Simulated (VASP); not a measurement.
# Lattice of LuH2 across functionals and dispersion corrections

Which functional gives the lattice of LuH2 as experiment finds it, and is a dearer one worth its cost? The levels: LDA, PBEsol, r2SCAN, r2SCAN + rVV10, optB88-vdW and r2SCAN + D4. Left out of this account: 1 further run (vcrelax: it diverged and was aborted). LASPH is on for some levels and off for others; the table marks which. The start is a cell from a database of measured crystal structures.

Method: LDA, 4f electrons in the core; plane waves and PAW (Lu_3, H), in the first sound run; inputs show where later runs differ, in VASP 6.6.1.

The experiments to compare with:

For LuH2, cubic fluorite type (literature value), “Pressure-induced formation of cubic lutetium hydrides derived from trigonal LuH3” (2023, arxiv:2304.04310) quotes earlier work: lattice constant a (a axis) 5.033 Å [literature value quoted from cited references; said to be consistent also with LuH2+x].

## 1. Set-up

Before any relaxation, the start is as follows. The structure is cubic, space group Fm-3m (No. 225). Conventional cell: a = 5.033 Å, b = 5.033 Å, c = 5.033 Å, α = 90.00°, β = 90.00°, γ = 90.00°. Nearest to Lu lie 8 H at 2.18 Å. Nearest to H lie 4 Lu at 2.18 Å. Farther neighbours are not listed.

## 2. Relaxation with LDA

Properties are meant for the cell that this level of theory prefers, so cell and atoms are relaxed first (ISIF = 3) until forces and stress are small; EDIFFG sets the threshold. LDA, the lowest rung, knows the local density alone.

Contents of INCAR:

```
SYSTEM = LuH2
PREC = Accurate
ENCUT = 520
EDIFF = 1E-06
NELM = 100
ISMEAR = -1
SIGMA = 0.05
LREAL = .FALSE.
ALGO = Normal
GGA = CA
NBANDS = 11
LORBIT = 11
LWAVE = .FALSE.
LCHARG = .FALSE.
KPAR = 4
IBRION = 2
NSW = 60
ISIF = 3
EDIFFG = -0.01
```

Contents of POSCAR:

```
LuH2
1.0
    0.0000000000      2.5165000000      2.5165000000
    2.5165000000      0.0000000000      2.5165000000
    2.5165000000      2.5165000000      0.0000000000
Lu H
1 2
Direct
    0.0000000000      0.0000000000      0.0000000000
    0.2500000000      0.2500000000      0.2500000000
    0.7500000000      0.7500000000      0.7500000000
```

Contents of KPOINTS:

```
Automatic mesh
0
Gamma
7 7 7
0 0 0
```

Potentials, in the order of the species: Lu_3 and H (PBE family, release 64).

The run is started by

```console
> mpirun -np 4 vasp_std
```

The log of the run:

```text
[banner, memory and clock lines left out]
running    4 mpi-ranks, on    1 nodes
 distrk:  each k-point on    1 cores,    4 groups
 distr:  one band on    1 cores,    1 groups

 POSCAR found type information on POSCAR LuH
 POSCAR found :  2 types and       3 ions
|                                                                             |
|               ----> ADVICE to this user running VASP <----                  |
|                                                                             |
|     You enforced a specific xc type in the INCAR file but a different       |
|     [... a line on the potential file left out ...]
|     I HOPE YOU KNOW WHAT YOU ARE DOING!                                     |
|                                                                             |

 LDA part: xc-table for (Slater(with rela. corr.)+CA(PZ))
 , standard interpolation
 POSCAR, INCAR and KPOINTS ok, starting setup
 FFT: planning ... GRIDC
 FFT: planning ... GRID_SOFT
 FFT: planning ... GRID
 WAVECAR not read
 entering main loop
       N       E                     dE             d eps       ncg     rms          rms(c)
DAV:   1     0.167047610776E+02    0.16705E+02   -0.52237E+03   690   0.106E+03
DAV:   2    -0.137435782106E+02   -0.30448E+02   -0.29605E+02   717   0.431E+02
DAV:   3    -0.145294719844E+02   -0.78589E+00   -0.78435E+00   685   0.516E+01
DAV:   4    -0.145351316387E+02   -0.56597E-02   -0.56571E-02   732   0.216E+00
DAV:   5    -0.145351531661E+02   -0.21527E-04   -0.21517E-04   647   0.112E-01    0.243E+01
DAV:   6    -0.141134033281E+02    0.42175E+00   -0.35646E-01   719   0.897E+00    0.153E+01
DAV:   7    -0.140253017630E+02    0.88102E-01   -0.52574E-01   713   0.106E+01    0.180E+00
DAV:   8    -0.140121900215E+02    0.13112E-01   -0.56446E-02   727   0.371E+00    0.162E-01
DAV:   9    -0.140120183059E+02    0.17172E-03   -0.19879E-03   708   0.549E-01    0.712E-02
DAV:  10    -0.140120147524E+02    0.35535E-05   -0.16208E-04   722   0.166E-01    0.806E-02
DAV:  11    -0.140120091829E+02    0.55695E-05   -0.18745E-05   710   0.685E-02    0.317E-03
DAV:  12    -0.140120092602E+02   -0.77288E-07   -0.51232E-07   298   0.775E-03
   1 F= -.14012009E+02 E0= -.14010641E+02  d E =-.140120E+02
 curvature:   0.00 expect dE= 0.000E+00 dE for cont linesearch  0.000E+00
 trial: gam= 0.00000 g(F)=  0.101E-48 g(S)=  0.776E-01 ort = 0.000E+00 (trialstep = 0.100E+01)
 search vector abs. value=  0.776E-01
 bond charge predicted
       N       E                     dE             d eps       ncg     rms          rms(c)
DAV:   1    -0.141730329109E+02   -0.16102E+00   -0.36948E+00   440   0.627E+01    0.295E+00
DAV:   2    -0.140924296427E+02    0.80603E-01   -0.14716E-01   676   0.702E+00    0.163E+00
DAV:   3    -0.140559408526E+02    0.36489E-01   -0.93211E-02   683   0.719E+00    0.866E-01
DAV:   4    -0.140556911712E+02    0.24968E-03   -0.28326E-03   644   0.632E-01    0.523E-01
DAV:   5    -0.140555838446E+02    0.10733E-03   -0.66031E-04   653   0.291E-01    0.650E-02
DAV:   6    -0.140555757585E+02    0.80861E-05   -0.18494E-05   663   0.454E-02    0.215E-02
DAV:   7    -0.140555713392E+02    0.44193E-05   -0.11591E-05   699   0.741E-02    0.296E-03
DAV:   8    -0.140555713499E+02   -0.10714E-07   -0.28792E-07   271   0.607E-03
   2 F= -.14055571E+02 E0= -.14054259E+02  d E =-.435621E-01
 trial-energy change:   -0.043562  1 .order   -0.042457   -0.077556   -0.007357
 step:   1.0950(harm=  1.1048)  dis= 0.00000  next Energy=   -14.055922 (dE=-0.439E-01)
 bond charge predicted
       N       E                     dE             d eps       ncg     rms          rms(c)
DAV:   1    -0.140569943641E+02   -0.14230E-02   -0.32595E-02   443   0.581E+00    0.297E-01
DAV:   2    -0.140562585284E+02    0.73584E-03   -0.13999E-03   693   0.726E-01    0.164E-01
DAV:   3    -0.140559262358E+02    0.33229E-03   -0.82260E-04   672   0.691E-01    0.831E-02
DAV:   4    -0.140559238545E+02    0.23813E-05   -0.27162E-05   650   0.576E-02    0.397E-02
DAV:   5    -0.140559234557E+02    0.39882E-06   -0.36565E-06   615   0.281E-02
   3 F= -.14055923E+02 E0= -.14054617E+02  d E =-.439142E-01
 curvature:  -0.55 expect dE=-0.104E-06 dE for cont linesearch -0.104E-06
 trial: gam=-0.00156 g(F)=  0.398E-49 g(S)=  0.190E-06 ort = 0.121E-03 (trialstep = 0.102E+01)
 search vector abs. value=  0.100E-09
 reached required accuracy - stopping structural energy minimisation
```

It took 7.4 s on 4 MPI ranks of AMD EPYC 7R43, shared host; peak memory 0.48 GiB.

The logs omit lines about the potential files and the build; timing stands in the text.

From OUTCAR (step 2):

```text
ion  position               nearest neighbor table
   1  0.000  0.000  0.000-   3 2.18   3 2.18   3 2.18   2 2.18   2 2.18   2 2.18   3 2.18   2 2.18

  LATTYP: Found a face centered cubic cell.
 ALAT       =     5.0330000000

 Subroutine GETGRP returns: Found 48 space group operations
 (whereof 48 operations were pure point group operations)

The static configuration has the point symmetry O_h .

 Found     20 irreducible k-points:

   k-points           NKPTS =     20   k-points in BZ     NKDIM =     20   number of bands    NBANDS=     11

   dimension x,y,z NGX =    28 NGY =   28 NGZ =   28
   dimension x,y,z NGXF=    56 NGYF=   56 NGZF=   56

   ENCUT  =  520.0 eV  38.22 Ry    6.18 a.u.   6.62  6.62  6.62*2*pi/ulx,y,z

   NELECT =      11.0000    total number of electrons

 k-points in reciprocal lattice and weights: Automatic mesh
   0.00000000  0.00000000  0.00000000       0.003
   0.14285714  0.00000000  0.00000000       0.023
   0.28571429  0.00000000  0.00000000       0.023
   0.42857143  0.00000000  0.00000000       0.023
   0.14285714  0.14285714  0.00000000       0.017
   0.28571429  0.14285714  0.00000000       0.070
   0.42857143  0.14285714  0.00000000       0.070
  -0.42857143  0.14285714  0.00000000       0.070
  -0.28571429  0.14285714  0.00000000       0.070
[...]
-0.42857143  0.42857143  0.14285714       0.070
  -0.28571429  0.42857143  0.14285714       0.070

 average (electrostatic) potential at core
       1 -31.4053       2 -33.0491       3 -33.0491

 E-fermi :   2.9647

 k-point     1 :       0.0000    0.0000    0.0000
  band No.  band energies     occupation
      1     -22.9318      2.00000
      2     -22.9318      2.00000
      3     -22.9318      2.00000
      4      -6.3673      2.00000
      5       2.4630      1.99991
      6       4.5672      0.00000
      7       4.5672      0.00000
      8       4.5672      0.00000
      9       7.6154      0.00000
     10       7.6154      0.00000
    ...

 k-point     2 :       0.1429    0.0000    0.0000
  band No.  band energies     occupation
      1     -23.0494      2.00000
      2     -22.9458      2.00000
      3     -22.9458      2.00000
      4      -5.8550      2.00000
      5       0.9032      2.00000
      6       4.8156      0.00000
      7       4.8156      0.00000
      8       6.7038      0.00000
      9       7.3278      0.00000
     10       7.3278      0.00000
    ...

 k-point     3 :       0.2857    0.0000    0.0000
  band No.  band energies     occupation
      1     -23.3018      2.00000
      2     -22.9770      2.00000
      3     -22.9770      2.00000
      4      -4.6414      2.00000
      5      -0.4922      2.00000
      6       4.9532      0.00000
      7       4.9532      0.00000
      8       7.6202      0.00000
      9       7.6202      0.00000
     10       8.5531      0.00000
    ...

  Total       -0.0019854     -0.0019854     -0.0019854     -0.0000000      0.0000000      0.0000000
  in kB       -0.1067980     -0.1067980     -0.1067980     -0.0000000      0.0000000      0.0000000
  external PRESSURE =      -0.1067980 kB  Pullay stress =       0.0000000 kB

  energy-cutoff  :      520.00
  volume of cell :       29.79
      direct lattice vectors                 reciprocal lattice vectors
     0.000000000  2.460316996  2.460316996    -0.203225845  0.203225845  0.203225845
     2.460316996 -0.000000000  2.460316996     0.203225845 -0.203225845  0.203225845
     2.460316996  2.460316996  0.000000000     0.203225845  0.203225845 -0.203225845

 POSITION                                       TOTAL-FORCE (eV/Angst)
 -----------------------------------------------------------------------------------
      0.00000      0.00000      0.00000         0.000000      0.000000     -0.000000
      1.23016      1.23016      1.23016        -0.000000     -0.000000     -0.000000
      3.69048      3.69048      3.69048        -0.000000      0.000000      0.000000
 -----------------------------------------------------------------------------------
    total drift:                                0.000000     -0.000000      0.000000

  FREE ENERGIE OF THE ION-ELECTRON SYSTEM (eV)
  ---------------------------------------------------
  free  energy   TOTEN  =       -14.0559234557 eV

  energy  without entropy=      -14.0533109154  energy(sigma->0) =      -14.05461719

 reached required accuracy - stopping structural energy minimisation

 total charge
# of ion       s       p       d       tot
------------------------------------------
    1        0.373   6.722   1.226   8.320
    2        0.563   0.009   0.000   0.572
    3        0.563   0.009   0.000   0.572
--------------------------------------------------
tot          1.499   6.739   1.226   9.464

[... 3 further parts left out ...]
```

CONTCAR:

```
LuH2
   1.00000000000000
     0.0000000000000000    2.4603169960809419    2.4603169960809419
     2.4603169960809419   -0.0000000000000000    2.4603169960809419
     2.4603169960809419    2.4603169960809419    0.0000000000000000
  Lu              H
     1     2
Direct
     0.0000000000000000    0.0000000000000000    0.0000000000000000
     0.2500000000000000    0.2500000000000000    0.2500000000000000
     0.7500000000000000    0.7500000000000000    0.7500000000000000
```

The data set Lu_3 holds the 4f electrons frozen in the core, so no f bands or f moments appear. This run has no spin polarisation. Its electron count is odd, so without a moment it is a metal by construction. The k-mesh is coarse for a metal. The PAW data sets were made with PBE, a small mismatch for LDA. The run keeps the 48 symmetry operations of its start, so it cannot find a distortion of lower symmetry.

Step by step:

| step | energy less that of the first step (eV) | largest force (eV/Å) | pressure (GPa) | volume (Å³) |
| --- | --- | --- | --- | --- |
| 1 | 0.0000 | 0.0000 | -6.37 | 31.87 |
| 2 | -0.0436 | 0.0000 | -0.64 | 29.96 |
| 3 | -0.0439 | 0.0000 | -0.01 | 29.79 |

| conventional cell, symmetrised | before | after | change |
| --- | --- | --- | --- |
| a (Å) | 5.033 | 4.921 | -2.2 % |
| b (Å) | 5.033 | 4.921 | -2.2 % |
| c (Å) | 5.033 | 4.921 | -2.2 % |
| volume (Å³/atom) | 10.62 | 9.93 | -6.5 % |

The relaxed structure:

```cif
data_structure
_symmetry_space_group_name_H-M 'P 1'
_symmetry_Int_Tables_number 1
_cell_length_a 3.4794
_cell_length_b 3.4794
_cell_length_c 3.4794
_cell_angle_alpha 60.000
_cell_angle_beta 60.000
_cell_angle_gamma 60.000
_cell_volume 29.79
loop_
_atom_site_label
_atom_site_type_symbol
_atom_site_fract_x
_atom_site_fract_y
_atom_site_fract_z
_atom_site_occupancy
Lu1 Lu 0.00000 0.00000 0.00000 1
H2 H 0.25000 0.25000 0.25000 1
H3 H 0.75000 0.75000 0.75000 1
```

This step gave:

* electrons: 11
* bands: 11
* irreducible k-points: 20
* symmetry operations: 48
* free energy (TOTEN): -14.06 eV
* energy at zero smearing: -14.05 eV
* Fermi energy: 2.965 eV
* pressure: -0.01068 GPa
* metallic: yes
* SCF cycles over all ionic steps: 25

It ends with forces that vanish by symmetry and a pressure of -0.01 GPa. The volume lies -6.5 % from that of the database's start, which holds the thermal and zero-point expansion of its experiment. LDA is known to overbind. The conventional cell has a = 4.921 Å.

(Part 1 of 3 ends here.)

[Lines on the potential files, build, host, timing and source positions are cut from VASP's logs without a mark.]

[Logs are printed without paths, hosts, clocks, repeated set-up lines and the standing remarks that a program may print on its own settings, such as how far it seeks lower states.]

[Hosts, paths, dates, database ids (printed as entryN), source tags and the programs' standing remarks are cut or masked in the printed files.]

[A measured line is paired with the nearest computed mode of its activity, which favours agreement.]

[In band tables of VASP the shares of atoms and orbitals are scaled to a sum of 1 inside the atoms' spheres.]
